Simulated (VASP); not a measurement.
# TiS2: band edges, masses and strain, part 2 of 3

Wanted: where the band edges of TiS2 lie, how heavy the carriers are and how strain moves the gap. The start is a cell from a database of measured crystal structures.

VASP 6.6.1, plane waves and PAW; the level of theory is named at each step.

Still holding for the runs below: This run has no spin polarisation, although Ti can carry a moment.

So far. Step 3 (Bands on a dense mesh): Of the bands kept, 3 cross the Fermi level on this path.

The database entry behind the starting cell is an old determination (1949), so it need not match the best structure at ambient conditions.

### 4. Bands with spin-orbit coupling

This step: PBE, spin-orbit coupling, no spin polarisation; plane waves and PAW (Ti_sv, S) (VASP 6.6.1).

Spin-orbit coupling can split and shift the band edges, more so for heavy elements, so the bands are solved again with spinors.

The input, INCAR:

```
SYSTEM = TiS2
PREC = Accurate
ENCUT = 400
EDIFF = 1E-06
NELM = 100
ISMEAR = 0
SIGMA = 0.02
LREAL = .FALSE.
ALGO = Normal
GGA = PE
LNONCOLLINEAR = .TRUE.
MAGMOM = 0 0 0 0 0 0 0 0 0
NBANDS = 36
GGA_COMPAT = .FALSE.
LASPH = .TRUE.
LSORBIT = .TRUE.
LMAXMIX = 4
LORBIT = 11
LWAVE = .FALSE.
LCHARG = .FALSE.
KPAR = 4
ISIF = 2
```

The input, POSCAR:

```
TiS2
1.0
    3.4120001400      0.0000000000      0.0000000000
   -1.7060000700      2.9548787990      0.0000000000
    0.0000000000      0.0000000000      5.6950000000
Ti S
1 2
Direct
    0.0000000000      0.0000000000      0.0000000000
    0.3333333330      0.6666666670      0.2482062138
    0.6666666670      0.3333333330      0.7517937862
```

The input, KPOINTS:

```
Automatic mesh
0
Gamma
10 10 6
0 0 0
```

The input, KPOINTS_OPT:

```
Line mode
16
Line-mode
Reciprocal
  0.00000000   0.00000000   0.00000000 GAMMA
  0.50000000   0.00000000   0.00000000 M

  0.50000000   0.00000000   0.00000000 M
  0.33333333   0.33333333   0.00000000 K

  0.33333333   0.33333333   0.00000000 K
  0.00000000   0.00000000   0.00000000 GAMMA

  0.00000000   0.00000000   0.00000000 GAMMA
  0.00000000   0.00000000   0.50000000 A

  0.00000000   0.00000000   0.50000000 A
  0.50000000   0.00000000   0.50000000 L

  0.50000000   0.00000000   0.50000000 L
  0.33333333   0.33333333   0.50000000 H

  0.33333333   0.33333333   0.50000000 H
  0.00000000   0.00000000   0.50000000 A

  0.50000000   0.00000000   0.50000000 L
  0.50000000   0.00000000   0.00000000 M

  0.33333333   0.33333333   0.00000000 K
  0.33333333   0.33333333   0.50000000 H
```

PAW data sets: Ti_sv and S (PBE family, release 64).

Command:

```console
$ mpirun -np 4 vasp_ncl
```

The log of the run:

```text
[... set-up lines as in an earlier step ...]
 entering main loop
       N       E                     dE             d eps       ncg     rms          rms(c)
DAV:   1     0.231240336653E+03    0.23124E+03   -0.95414E+03  5200   0.114E+03
DAV:   2     0.606695522122E+01   -0.22517E+03   -0.21246E+03  5536   0.350E+02
DAV:   3    -0.217795766002E+02   -0.27847E+02   -0.26883E+02  7812   0.119E+02
DAV:   4    -0.236579171322E+02   -0.18783E+01   -0.18722E+01  7452   0.268E+01
DAV:   5    -0.237533053619E+02   -0.95388E-01   -0.95370E-01  7312   0.469E+00    0.148E+01
DAV:   6    -0.209470416312E+02    0.28063E+01   -0.92639E+00  6724   0.467E+01    0.104E+01
DAV:   7    -0.202418375499E+02    0.70520E+00   -0.49243E+00  6300   0.323E+01    0.626E+00
DAV:   8    -0.199415596025E+02    0.30028E+00   -0.68446E-01  5980   0.131E+01    0.232E+00
DAV:   9    -0.199435294078E+02   -0.19698E-02   -0.14698E-01  6560   0.269E+00    0.135E+00
DAV:  10    -0.199331050467E+02    0.10424E-01   -0.30157E-02  6592   0.266E+00    0.616E-01
DAV:  11    -0.199322059512E+02    0.89910E-03   -0.55094E-03  6532   0.111E+00    0.256E-01
DAV:  12    -0.199317781671E+02    0.42778E-03   -0.64246E-04  6128   0.298E-01    0.113E-01
DAV:  13    -0.199317373695E+02    0.40798E-04   -0.15322E-04  6816   0.918E-02    0.655E-02
DAV:  14    -0.199317375869E+02   -0.21735E-06   -0.46610E-05  6276   0.433E-02    0.347E-02
DAV:  15    -0.199317421458E+02   -0.45589E-05   -0.51683E-06  5872   0.198E-02    0.338E-02
DAV:  16    -0.199317380503E+02    0.40955E-05   -0.79397E-06  5840   0.386E-02    0.883E-03
DAV:  17    -0.199317375832E+02    0.46715E-06   -0.24600E-06  5588   0.128E-02
   1 F= -.19931738E+02 E0= -.19931698E+02  d E =-.794622E-04  mag=    -0.0000    -0.0000    -0.0000
 Start KPOINTS_OPT (optional k-point list driver)
k-point batch [1-72\144]
       N       E                     dE             ncg
DAV:   1    -0.145320393010E+04   -0.27683E+05     5208
DAV:   2    -0.174005114084E+05   -0.15947E+05     5692
DAV:   3    -0.192129969622E+05   -0.18125E+04     7524
DAV:   4    -0.193710484061E+05   -0.15805E+03     7256
DAV:   5    -0.193788795167E+05   -0.78311E+01     7124
DAV:   6    -0.193789808787E+05   -0.10136E+00     7096
DAV:   7    -0.193789838715E+05   -0.29928E-02     7396
DAV:   8    -0.193789839139E+05   -0.42438E-04     7008
DAV:   9    -0.193789839147E+05   -0.79383E-06     4076
k-point batch [73-144\144]
       N       E                     dE             ncg
DAV:   1    -0.226110728101E+04   -0.52995E+05     5208
DAV:   2    -0.177264888446E+05   -0.15465E+05     5588
DAV:   3    -0.195355709563E+05   -0.18091E+04     7420
DAV:   4    -0.196836644914E+05   -0.14809E+03     7508
DAV:   5    -0.196914560048E+05   -0.77915E+01     7104
DAV:   6    -0.196915868718E+05   -0.13087E+00     7096
DAV:   7    -0.196915913637E+05   -0.44918E-02     7368
DAV:   8    -0.196915914266E+05   -0.62938E-04     7036
DAV:   9    -0.196915914280E+05   -0.13691E-05     3964
DAV:  10    -0.196915914282E+05   -0.20999E-06     3488
```

Run time: 61 s. Hardware: 4 MPI ranks of Intel Xeon Platinum 8559C (Emerald Rapids), shared host; peak memory 1.7 GiB; 3.9 min of CPU time.

From OUTCAR (step 4):

```text
The static configuration has the point symmetry D_3d.

 Found     72 irreducible k-points:

   k-points           NKPTS =     72   k-points in BZ     NKDIM =     72   number of bands    NBANDS=     36

   NELECT =      24.0000    total number of electrons

 E-fermi :   5.4555

 k-point     1 :       0.0000    0.0000    0.0000
  band No.  band energies     occupation
    ...
     16       2.6027      1.00000
     17       2.6284      1.00000
     18       2.6284      1.00000
     19       5.3625      1.00000
     20       5.3625      1.00000
     21       5.4816      0.03235
     22       5.4816      0.03235
     23       5.5267      0.00000
     24       5.5267      0.00000
     25       5.9021      0.00000
    ...

 k-point     2 :       0.1000    0.0000    0.0000
  band No.  band energies     occupation
    ...
     20       4.5685      1.00000
     21       4.9739      1.00000
     22       4.9739      1.00000
     23       5.3852      1.00000
     24       5.3852      1.00000
     25       6.0624      0.00000
     26       6.0624      0.00000
     27       6.3709      0.00000
     28       6.3709      0.00000
     29       6.5606      0.00000
    ...

  Total        0.1295435      0.1295435      0.6496142      0.0000000      0.0000000      0.0000000
  in kB        3.6147961      3.6147961     18.1269056      0.0000000      0.0000000      0.0000000
  external PRESSURE =       8.4521659 kB  Pullay stress =       0.0000000 kB

 POSITION                                       TOTAL-FORCE (eV/Angst)
 -----------------------------------------------------------------------------------
      0.00000      0.00000      0.00000        -0.000000      0.000000      0.000000
     -0.00000      1.96992      1.41353        -0.000000      0.000000      0.001149
      1.70600      0.98496      4.28147         0.000000     -0.000000     -0.001149
 -----------------------------------------------------------------------------------
    total drift:                                0.000000     -0.000000     -0.000000

  FREE ENERGIE OF THE ION-ELECTRON SYSTEM (eV)
  ---------------------------------------------------
  free  energy   TOTEN  =       -19.9317375832 eV

  energy  without entropy=      -19.9316581210  energy(sigma->0) =      -19.93169785

 Spin-Orbit-Coupling matrix elements
 Ion:    1  E_soc:     -0.0108128
 Ion:    2  E_soc:     -0.0022280
 Ion:    3  E_soc:     -0.0022280

 magnetization (x)
# of ion       s       p       d       tot
------------------------------------------
    1        0.000   0.000   0.000   0.000
    2       -0.000  -0.000   0.000  -0.000
    3       -0.000  -0.000   0.000  -0.000
--------------------------------------------------
tot         -0.000  -0.000   0.000  -0.000

 magnetization (y)
# of ion       s       p       d       tot
------------------------------------------
    1        0.000   0.000   0.000   0.000
    2        0.000   0.000   0.000   0.000
    3       -0.000  -0.000   0.000  -0.000
--------------------------------------------------
tot          0.000  -0.000   0.000  -0.000

 magnetization (z)
# of ion       s       p       d       tot
------------------------------------------
    1        0.000  -0.000   0.000   0.000
    2        0.000   0.000   0.000   0.000
    3        0.000   0.000   0.000   0.000
--------------------------------------------------
tot          0.000  -0.000   0.000   0.000

[... 8 parts as in an earlier step ...]

[... 5 further parts left out ...]
```

This step gave:

```yaml
electronic_steps: 17
bands: 36
irreducible_k_points: 72
fermi_energy: 5.455 eV
pressure: 0.8452 GPa
```

The spin moment in the PAW sphere vanishes on all atoms.

On-site spin-orbit energy by atom:

```tsv
atom	on-site spin-orbit energy (eV)
Ti1	-0.0108
S2	-0.0022
S3	-0.0022
```

The electronic bands at the labelled points (eV, zero at the Fermi level; # counts the bands kept):

```tsv
point	#7	#8	#9	#10	#11	#12	#13	#14
Γ	-0.09	-0.09	0.03	0.03	0.07	0.07	0.45	0.45
0.53 of the way	-2.65	-2.65	-1.34	-1.34	-0.95	-0.95	0.40	0.40
M	-2.68	-2.68	-2.66	-2.66	-1.62	-1.62	0.19	0.19
0.53 of the way	-2.89	-2.89	-2.66	-2.66	-2.29	-2.29	0.91	0.91
K	-2.67	-2.67	-2.67	-2.67	-2.36	-2.36	1.10	1.10
0.47 of the way	-2.72	-2.72	-2.16	-2.16	-1.06	-1.06	0.70	0.70
Γ	-0.09	-0.09	0.03	0.03	0.07	0.07	0.45	0.45
0.53 of the way	-1.31	-1.31	-0.10	-0.10	-0.02	-0.02	0.44	0.44
A	-2.43	-2.43	-0.17	-0.17	-0.10	-0.10	0.43	0.43
0.47 of the way	-2.57	-2.57	-1.36	-1.36	-1.20	-1.20	0.45	0.45
L	-2.82	-2.82	-1.34	-1.34	-1.27	-1.27	-0.07	-0.07
0.47 of the way	-2.92	-2.92	-2.15	-2.15	-1.64	-1.64	0.52	0.52
H	-3.03	-3.03	-2.24	-2.24	-2.23	-2.23	1.12	1.12
0.47 of the way	-2.46	-2.46	-2.23	-2.23	-1.37	-1.37	0.88	0.88
A	-2.43	-2.43	-0.17	-0.17	-0.10	-0.10	0.43	0.43
jump to L	-2.82	-2.82	-1.34	-1.34	-1.27	-1.27	-0.07	-0.07
0.47 of the way	-2.79	-2.79	-1.85	-1.85	-1.44	-1.44	0.09	0.09
M	-2.68	-2.68	-2.66	-2.66	-1.62	-1.62	0.19	0.19
jump to K	-2.67	-2.67	-2.67	-2.67	-2.36	-2.36	1.10	1.10
0.53 of the way	-2.69	-2.69	-2.42	-2.42	-2.41	-2.41	1.11	1.11
H	-3.03	-3.03	-2.24	-2.24	-2.23	-2.23	1.12	1.12
```

Of the projections kept (Ti, S), the largest for each band there; the rest of the weight can lie on other orbitals:

```tsv
point	#7	#8	#9	#10	#11	#12	#13	#14
Γ	S 0.98	S 0.98	S 0.97	S 0.97	S 0.97	S 0.97	Ti 1.00	Ti 1.00
M	Ti 0.50	Ti 0.50	S 0.92	S 0.92	S 0.92	S 0.92	Ti 0.83	Ti 0.83
K	S 0.72	S 0.72	S 0.71	S 0.71	S 0.88	S 0.88	Ti 0.97	Ti 0.97
Γ	S 0.98	S 0.98	S 0.97	S 0.97	S 0.97	S 0.97	Ti 1.00	Ti 1.00
A	S 0.97	S 0.97	S 0.97	S 0.97	S 0.97	S 0.97	Ti 0.99	Ti 0.99
L	S 0.58	S 0.58	S 0.92	S 0.92	S 0.92	S 0.92	Ti 0.91	Ti 0.91
```

### 5. Orbitals for bands with HSE06

This step: PBE, no spin polarisation; plane waves and PAW (Ti_sv, S) (VASP 6.6.1).

The hybrid starts from PBE orbitals, which saves many expensive cycles.

The input, INCAR:

```
SYSTEM = TiS2
PREC = Accurate
ENCUT = 400
EDIFF = 1E-05
NELM = 100
ISMEAR = 0
SIGMA = 0.02
LREAL = .FALSE.
ALGO = Normal
GGA = PE
NBANDS = 18
LASPH = .TRUE.
LORBIT = 11
LWAVE = .TRUE.
LCHARG = .FALSE.
KPAR = 4
```

POSCAR is that of step 4.

The input, KPOINTS:

```
Automatic mesh
0
Gamma
6 6 4
0 0 0
```

Command:

```console
$ mpirun -np 4 vasp_std
```

The log of the run:

```text
[... set-up lines as in an earlier step ...]
 entering main loop
       N       E                     dE             d eps       ncg     rms          rms(c)
DAV:   1     0.187431785686E+03    0.18743E+03   -0.10222E+04   864   0.112E+03
DAV:   2    -0.464549404733E+01   -0.19208E+03   -0.18715E+03   944   0.320E+02
DAV:   3    -0.230793673158E+02   -0.18434E+02   -0.17879E+02  1188   0.954E+01
DAV:   4    -0.237184143828E+02   -0.63905E+00   -0.63821E+00  1142   0.171E+01
DAV:   5    -0.237440306759E+02   -0.25616E-01   -0.25610E-01  1304   0.312E+00    0.145E+01
DAV:   6    -0.210069162085E+02    0.27371E+01   -0.29985E+01  1078   0.466E+01    0.109E+01
DAV:   7    -0.202024222776E+02    0.80449E+00   -0.17051E+01  1092   0.305E+01    0.602E+00
DAV:   8    -0.199748196337E+02    0.22760E+00   -0.30466E+00  1024   0.146E+01    0.302E+00
DAV:   9    -0.198993984582E+02    0.75421E-01   -0.52003E-01  1082   0.588E+00    0.561E-01
DAV:  10    -0.199007687259E+02   -0.13703E-02   -0.16931E-02  1016   0.101E+00    0.419E-01
DAV:  11    -0.199021259006E+02   -0.13572E-02   -0.46323E-03  1170   0.386E-01    0.289E-01
DAV:  12    -0.199004509792E+02    0.16749E-02   -0.85187E-03  1272   0.637E-01    0.693E-02
DAV:  13    -0.199004968191E+02   -0.45840E-04   -0.19067E-04   930   0.981E-02    0.516E-02
DAV:  14    -0.199004863275E+02    0.10492E-04   -0.29677E-05   866   0.328E-02    0.169E-02
DAV:  15    -0.199004845044E+02    0.18231E-05   -0.36091E-06   518   0.131E-02
   1 F= -.19900485E+02 E0= -.19900342E+02  d E =-.284901E-03
 writing wavefunctions
```

Wall time 4.4 s (4 MPI ranks); peak memory 0.6 GiB.

Parts of OUTCAR (step 5):

```text
   k-points           NKPTS =     24   k-points in BZ     NKDIM =     24   number of bands    NBANDS=     18

   NELECT =      24.0000    total number of electrons

 E-fermi :   5.4130

 k-point     1 :       0.0000    0.0000    0.0000
  band No.  band energies     occupation
    ...
      6      -6.6415      2.00000
      7       0.1023      2.00000
      8       2.6140      2.00000
      9       2.6140      2.00000
     10       5.3954      1.78692
     11       5.4884      0.00000
     12       5.4884      0.00000
     13       5.9000      0.00000
     14       5.9000      0.00000
     15       6.3462      0.00000
    ...

  Total        0.1746405      0.1746405      0.7321753      0.0000000      0.0000000      0.0000000
  in kB        4.8731864      4.8731864     20.4306988      0.0000000      0.0000000      0.0000000
  external PRESSURE =      10.0590239 kB  Pullay stress =       0.0000000 kB

 POSITION                                       TOTAL-FORCE (eV/Angst)
 -----------------------------------------------------------------------------------
      0.00000      0.00000      0.00000         0.000000      0.000000      0.000000
     -0.00000      1.96992      1.41353         0.000000     -0.000000      0.014508
      1.70600      0.98496      4.28147        -0.000000      0.000000     -0.014508
 -----------------------------------------------------------------------------------
    total drift:                                0.000000     -0.000000     -0.000000

  FREE ENERGIE OF THE ION-ELECTRON SYSTEM (eV)
  ---------------------------------------------------
  free  energy   TOTEN  =       -19.9004845044 eV

  energy  without entropy=      -19.9001996034  energy(sigma->0) =      -19.90034205

[... 6 parts as in an earlier step ...]

[... 10 further parts left out ...]
```

The k-mesh is coarse for a metal.

This step gave:

| Quantity | Value |
| --- | --- |
| electronic steps | 15 |
| bands | 18 |
| irreducible k points | 24 |
| free energy (TOTEN) | -19.90 eV |
| energy at zero smearing | -19.90 eV |
| Fermi energy | 5.413 eV |
| pressure | 1.006 GPa |

The run ends at a pressure of 1.01 GPa, with forces up to 0.015 eV/Å.

(Continued in part 3 of 3.)

[Lines on the potential files, build, host, timing and source positions are cut from VASP's logs without a mark.]

[Logs are printed without paths, hosts, clocks, repeated set-up lines and the standing remarks that a program may print on its own settings, such as how far it seeks lower states.]

[Hosts, paths, dates, database ids (printed as entryN), source tags and the programs' standing remarks are cut or masked in the printed files.]

[In band tables of VASP the shares of atoms and orbitals are scaled to a sum of 1 inside the atoms' spheres.]
